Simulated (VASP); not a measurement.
A run of VASP 6.6.1:

Contents of INCAR:

```
PREC = Accurate
ENCUT = 520
EDIFF = 1E-7
ISMEAR = 0
SIGMA = 0.1
LREAL = False
LASPH = True
NELM = 100
ALGO = Fast
ISIF = 2
LWAVE = False
LCHARG = False
GGA = PE
NBANDS = 24
```

The input KPOINTS:

```
Automatic mesh
0
Gamma
  14 14 14
```

The input POSCAR:

```
CrB2W
1.0
    3.0328279099      0.0000000000      0.0000000000
    0.0000000000      1.5649928083      4.1107663317
    0.0000000000     -1.5649928083      4.1107663317
Cr B W
1 2 1
Direct
    0.0000000000      0.1610954189      0.1610954189
    0.5000000000      0.5415087763      0.5415087763
    0.0000000000      0.4304502978      0.4304502978
    0.5000000000      0.8669445069      0.8669445069
```

Potentials or basis: VASP PAW PBE potentials, release 64 (Cr_pv, B, W_sv).

Command:

```sh
$ cat potpaw_PBE.64/Cr_pv/POTCAR potpaw_PBE.64/B/POTCAR potpaw_PBE.64/W_sv/POTCAR > POTCAR
$ mpirun -np 1 vasp_std > vasp.out
```

Hardware: 1 thread of Intel(R) Xeon(R) Platinum 8259CL CPU @ 2.50GHz (Skylake/Cascade Lake) (shared host).

**Question.** Estimate the wall time of this run.

**Answer.** Wall time 12 min on 1 thread of Intel(R) Xeon(R) Platinum 8259CL CPU @ 2.50GHz (Skylake/Cascade Lake), with other jobs on the host, peak memory 0.54 GiB. Counts: scf iterations 19, k points 456.
